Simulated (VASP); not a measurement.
# TiSeS (P3m1) in VASP: notebook

Runs on TiSeS. Level: PBEsol. Tasks: single point, relaxation of cell and atoms.

Everything below comes from runs of VASP 6.6.1. Logs are shortened: lines on timing, memory, paths and dates and some standing lists are left out, and cuts for length are marked.

## (1) Starting point

Symmetry: P3m1, No. 156, trigonal system. Conventional cell: a = 3.407 Å, b = 3.407 Å, c = 5.877 Å, α = 90.00°, β = 90.00°, γ = 120.00°. Ti (site symmetry 3m) is surrounded by 3 S at 2.39 Å and 3 Se at 2.55 Å. Se (site symmetry 3m) has 3 Ti at 2.55 Å as nearest neighbours. Around S (site symmetry 3m) lie 3 Ti at 2.39 Å.

The cell comes from a database or a generator and needn't be the stable form of this composition.

## (2) Single point, PBEsol

INCAR

```
  ALGO = Normal
  EDIFF = 1E-7
  ENCUT = 520
  GGA = PS
  ISIF = 2
  ISMEAR = 0
  LASPH = True
  LCHARG = False
  LREAL = False
  LWAVE = False
  NBANDS = 19
  NELM = 100
  PREC = Accurate
  SIGMA = 0.1
```

KPOINTS

```
k-points
0
Gamma
  15 15 8
```

POSCAR

```
TiSeS
1.0
    3.4071765775      0.0000000000      0.0000000000
   -1.7035882887      2.9507014713      0.0000000000
    0.0000000000      0.0000000000      5.8767944575
Ti Se S
1 1 1
Direct
    0.3333333333      0.6666666667      0.9849207116
    0.6666666667      0.3333333333      0.2606429296
    0.0000000000      0.0000000000      0.7544373488
```

Potentials or basis: VASP PAW PBE potentials, release 64 (Ti_sv, Se, S).

Launch:

```
$ cat potpaw_PBE.64/Ti_sv/POTCAR potpaw_PBE.64/Se/POTCAR potpaw_PBE.64/S/POTCAR > POTCAR
$ mpirun -np 1 vasp_std > vasp.out
```

OUTCAR:

```text
EDIFF = 1E-7
   ENCUT = 520
   GGA = PS
   ISIF = 2
   ISMEAR = 0
   LASPH = True
   LREAL = False
   NELM = 100
   PREC = Accurate

 ion  position               nearest neighbor table
   1  0.333  0.667  0.985-   3 2.39   3 2.39   3 2.39   2 2.55   2 2.55   2 2.55
   2  0.667  0.333  0.261-   1 2.55   1 2.55   1 2.55
   3  0.000  0.000  0.754-   1 2.39   1 2.39   1 2.39

  LATTYP: Found a hexagonal cell.
 ALAT       =     3.4071765775
 C/A-ratio  =     1.7248282629

  Lattice vectors:

 A1 = (   3.4071765775,   0.0000000000,   0.0000000000)
 A2 = (  -1.7035882887,   2.9507014713,   0.0000000000)
 A3 = (   0.0000000000,   0.0000000000,   5.8767944575)

Analysis of symmetry for initial positions (statically):
=====================================================================
 Subroutine PRICEL returns:
 Original cell was already a primitive cell.

 Routine SETGRP: Setting up the symmetry group for a
 hexagonal supercell.

 Subroutine GETGRP returns: Found  6 space group operations
 (whereof  6 operations were pure point group operations)
 out of a pool of 24 trial point group operations.

The static configuration has the point symmetry C_3v.

Analysis of symmetry for dynamics (positions and initial velocities):
=====================================================================
 Subroutine PRICEL returns:
 Original cell was already a primitive cell.

 Routine SETGRP: Setting up the symmetry group for a
 hexagonal supercell.

 Subroutine GETGRP returns: Found  6 space group operations
 (whereof  6 operations were pure point group operations)
 out of a pool of 24 trial point group operations.

The dynamic configuration has the point symmetry C_3v.

 Subroutine INISYM returns: Found  6 space group operations
 (whereof  6 operations are pure point group operations),
 and found     1 'primitive' translations

----------------------------------------------------------------------------------------

                                     Primitive cell

  volume of cell :      59.0827

  direct lattice vectors                    reciprocal lattice vectors
     3.407176578  0.000000000  0.000000000     0.293498143  0.169451232  0.000000000
    -1.703588289  2.950701471  0.000000000     0.000000000  0.338902464  0.000000000
     0.000000000  0.000000000  5.876794457     0.000000000  0.000000000  0.170160792

[... 78 lines left out ...]
   ICHARG =      2    charge: 1-file 2-atom 10-const
   ISPIN  =      1    spin polarized calculation?
   LNONCOLLINEAR =      F non collinear calculations
   LSORBIT =      F    spin-orbit coupling
   LASPH  =      T    aspherical Exc in radial PAW
   ENCUT  =  520.0 eV  38.22 Ry    6.18 a.u.   6.34  6.34 10.93*2*pi/ulx,y,z
   NELM   =    100;   NELMIN=  2; NELMDL= -5     # of ELM steps
   EDIFF  = 0.1E-06   stopping-criterion for ELM
   LREAL  =      F    real-space projection
   EDIFFG = 0.1E-05   stopping-criterion for IOM
   NSW    =      0    number of steps for IOM
   IBRION =     -1    ionic relax: 0-MD 1-quasi-New 2-CG
   NFREE  =      0    steps in history (QN), initial steepest desc. (CG)
   ISIF   =      2    stress and relaxation
   ISYM   =      2    0-nonsym 1-usesym 2-fastsym
   POTIM  = 0.5000    time-step for ionic-motion
   TEBEG  =    0.0;   TEEND  =   0.0 temperature during run
   PSTRESS=    0.0 pullay stress
   NELECT =      24.0000    total number of electrons
   NUPDOWN=      -1.0000    fix difference up-down
   EMIN   =  10.00;   EMAX   =-10.00  energy-range for DOS
   EFERMI =   0.00;   METHOD = LEGACY
   ISMEAR =     0;   SIGMA  =   0.10  broadening in eV -4-tet -1-fermi 0-gaus
   EFERMI_NEDOS =   21; number of points for ismear=-14 and -15
   IALGO  =     38    algorithm
   IMIX   =      4    mixing-type and parameters
     AMIX     =   0.40;   BMIX     =  1.00
     AMIX_MAG =   1.60;   BMIX_MAG =  1.00
  volume/ion in A,a.u.               =      19.69       132.90
  Fermi-wavevector in a.u.,A,eV,Ry     =   1.212435  2.291170 20.000543  1.469998
  Thomas-Fermi vector in A             =   2.347919
   LORBIT       =      0    0 simple, 1 ext, 2 COOP (PROOUT), +10 PAW based schemes
   GGA     = PS    functional components
   LHFCALC =     F    Hartree Fock is set to
   AEXX    =    0.0000 exact exchange contribution
   IVDW    =     0    specifies the selected vdW correction
   LEPSILON=     F    determine dielectric tensor
   LRPA    =     F    only Hartree local field effects (RPA)
 non-spin polarized calculation
 Gauss-broadening in eV      SIGMA  =   0.10
  energy-cutoff  :      520.00
  volume of cell :       59.08
 maximum number of plane-waves:      1611
 NGX is ok and might be reduce to    28
   NGX = 13   NGY = 13   NGZ = 21

 number of electron      24.0000002 magnetization

 Free energy of the ion-electron system (eV)
  ---------------------------------------------------
  ext. energy  EPLUGINS =         0.00000000
  ---------------------------------------------------
  free energy    TOTEN  =       -20.31784773 eV

  energy without entropy =      -20.31409468  energy(sigma->0) =      -20.31597121

 E-fermi :   5.3972     XC(G=0): -10.3896

 val. band max:        5.3865708286   @ k =   0.0000   0.4667   0.2500
 cond. band min:       5.4234728689   @ k =   0.0000   0.0667   0.3750
 fundamental gap:      0.0369020403
 Fermi energy:         5.3971989787

 k-point     1 :       0.0000    0.0000    0.0000
  band No.  band energies     occupation
      1     -51.8625      2.00000
      2     -28.2042      2.00000
      3     -28.1726      2.00000
      4     -28.1726      2.00000
      5      -8.6954      2.00000
      6      -7.1056      2.00000
[... 505 lines left out ...]
      6      -6.7132      2.00000
[... 11 lines left out ...]
     18      11.7567      0.00000
     19      13.7785      0.00000

 [... further k-points ...]
[... 5 lines left out ...]
  --------------------------------------------------------------------------------------
  -------------------------------------------------------------------------------------
  Total        0.0271512      0.0271512      0.0537342      0.0000000      0.0000000      0.0000000
  in kB        0.7362735      0.7362735      1.4571386      0.0000000      0.0000000      0.0000000
  external PRESSURE =       0.9765618 kB  Pullay stress =       0.0000000 kB

 VOLUME and BASIS-vectors are now :
 -----------------------------------------------------------------------------
  energy-cutoff  :      520.00
  volume of cell :       59.08
      direct lattice vectors                 reciprocal lattice vectors
     3.407176578  0.000000000  0.000000000     0.293498143  0.169451232  0.000000000
    -1.703588289  2.950701471  0.000000000     0.000000000  0.338902464  0.000000000
     0.000000000  0.000000000  5.876794457     0.000000000  0.000000000  0.170160792

 POSITION                                       TOTAL-FORCE (eV/Angst)
 -----------------------------------------------------------------------------------
     -0.00000      1.96713      5.78818        -0.000000      0.000000     -0.009048
      1.70359      0.98357      1.53174         0.000000     -0.000000      0.023696
      0.00000      0.00000      4.43367         0.000000     -0.000000     -0.014648
 -----------------------------------------------------------------------------------
    total drift:                                0.000000     -0.000000      0.000194

  FREE ENERGIE OF THE ION-ELECTRON SYSTEM (eV)
  ---------------------------------------------------
  free  energy   TOTEN  =       -20.3178477329 eV

  energy  without entropy=      -20.3140946820  energy(sigma->0) =      -20.31597121
```

OSZICAR:

```text
N       E                     dE             d eps       ncg     rms          rms(c)
DAV:   1     0.216038703952E+03    0.21604E+03   -0.11912E+04  7296   0.128E+03
DAV:   2     0.134745715152E+01   -0.21469E+03   -0.20805E+03  7466   0.349E+02
DAV:   3    -0.222847293885E+02   -0.23632E+02   -0.23203E+02 11760   0.103E+02
DAV:   4    -0.234546766325E+02   -0.11699E+01   -0.11654E+01  9590   0.208E+01
DAV:   5    -0.235119559683E+02   -0.57279E-01   -0.57252E-01 10341   0.413E+00    0.139E+01
DAV:   6    -0.216275708793E+02    0.18844E+01   -0.29666E+01  7897   0.429E+01    0.103E+01
DAV:   7    -0.205780471584E+02    0.10495E+01   -0.17712E+01  8830   0.289E+01    0.548E+00
DAV:   8    -0.203524198277E+02    0.22563E+00   -0.25813E+00  8331   0.123E+01    0.199E+00
DAV:   9    -0.203176526936E+02    0.34767E-01   -0.27796E-01  8540   0.405E+00    0.614E-01
DAV:  10    -0.203178259947E+02   -0.17330E-03   -0.13153E-02  8601   0.966E-01    0.241E-01
DAV:  11    -0.203184325459E+02   -0.60655E-03   -0.56583E-03 10535   0.507E-01    0.222E-01
DAV:  12    -0.203178615586E+02    0.57099E-03   -0.20259E-03  9044   0.314E-01    0.742E-02
DAV:  13    -0.203178667364E+02   -0.51777E-05   -0.80548E-05  8633   0.687E-02    0.311E-02
DAV:  14    -0.203178474762E+02    0.19260E-04   -0.96839E-05 11341   0.600E-02    0.771E-03
DAV:  15    -0.203178475682E+02   -0.92079E-07   -0.24164E-06  8247   0.104E-02    0.352E-03
DAV:  16    -0.203178477617E+02   -0.19348E-06   -0.42314E-07  8403   0.370E-03    0.209E-03
DAV:  17    -0.203178477329E+02    0.28837E-07   -0.10867E-07  5019   0.266E-03
   1 F= -.20317848E+02 E0= -.20315971E+02  d E =-.375305E-02
```

stdout:

```text
POSCAR found type information on POSCAR TiSeS
 POSCAR found :  3 types and       3 ions
 scaLAPACK will be used
 -----------------------------------------------------------------------------
|                                                                             |
|                                                                             |
|     You enforced a specific xc type in the INCAR file but a different       |
|     I HOPE YOU KNOW WHAT YOU ARE DOING!                                     |
|                                                                             |
 -----------------------------------------------------------------------------

 LDA part: xc-table for (Slater+PW92), standard interpolation
 POSCAR, INCAR and KPOINTS ok, starting setup
 FFT: planning ... GRIDC
 FFT: planning ... GRID_SOFT
 FFT: planning ... GRID
 WAVECAR not read
 entering main loop
```

Wall time 2.6 min (1 thread of Intel Xeon Platinum 8488C (Sapphire Rapids), shared host); peak memory 0.37 GiB.

What came out:

```yaml
Free_energy: -20.3178 eV
Pressure: 0.1 GPa
Largest_force: 0.024 eV/Å
Band_gap_on_the_k_mesh: none (metal or under the smearing width)
```

Forces in eV/Å, atoms in the order of the input:
```
Ti   0.000  0.000 -0.009
Se   0.000  0.000  0.024
S    0.000  0.000 -0.015
```

Levels at points of the mesh, in eV from the Fermi level:
| k point | band 9 | band 10 | band 11 | band 12 | band 13 | band 14 | band 15 | band 16 |
| --- | --- | --- | --- | --- | --- | --- | --- | --- |
| (0.00, 0.00, 0.00) | -2.66 | -0.22 | 0.51 | 0.51 | 0.57 | 0.57 | 0.87 | 3.56 |
| (0.00, 0.00, 0.50) | -2.62 | -2.62 | 0.37 | 0.37 | 0.49 | 0.49 | 1.41 | 3.88 |

Caveat: the PAW data sets were made with another functional, which shifts forces and pressure a little; this functional lacks dispersion, which binds the layers, so the pressure and a relaxed spacing across them are unreliable.

(Part 1 of 2 ends here.)
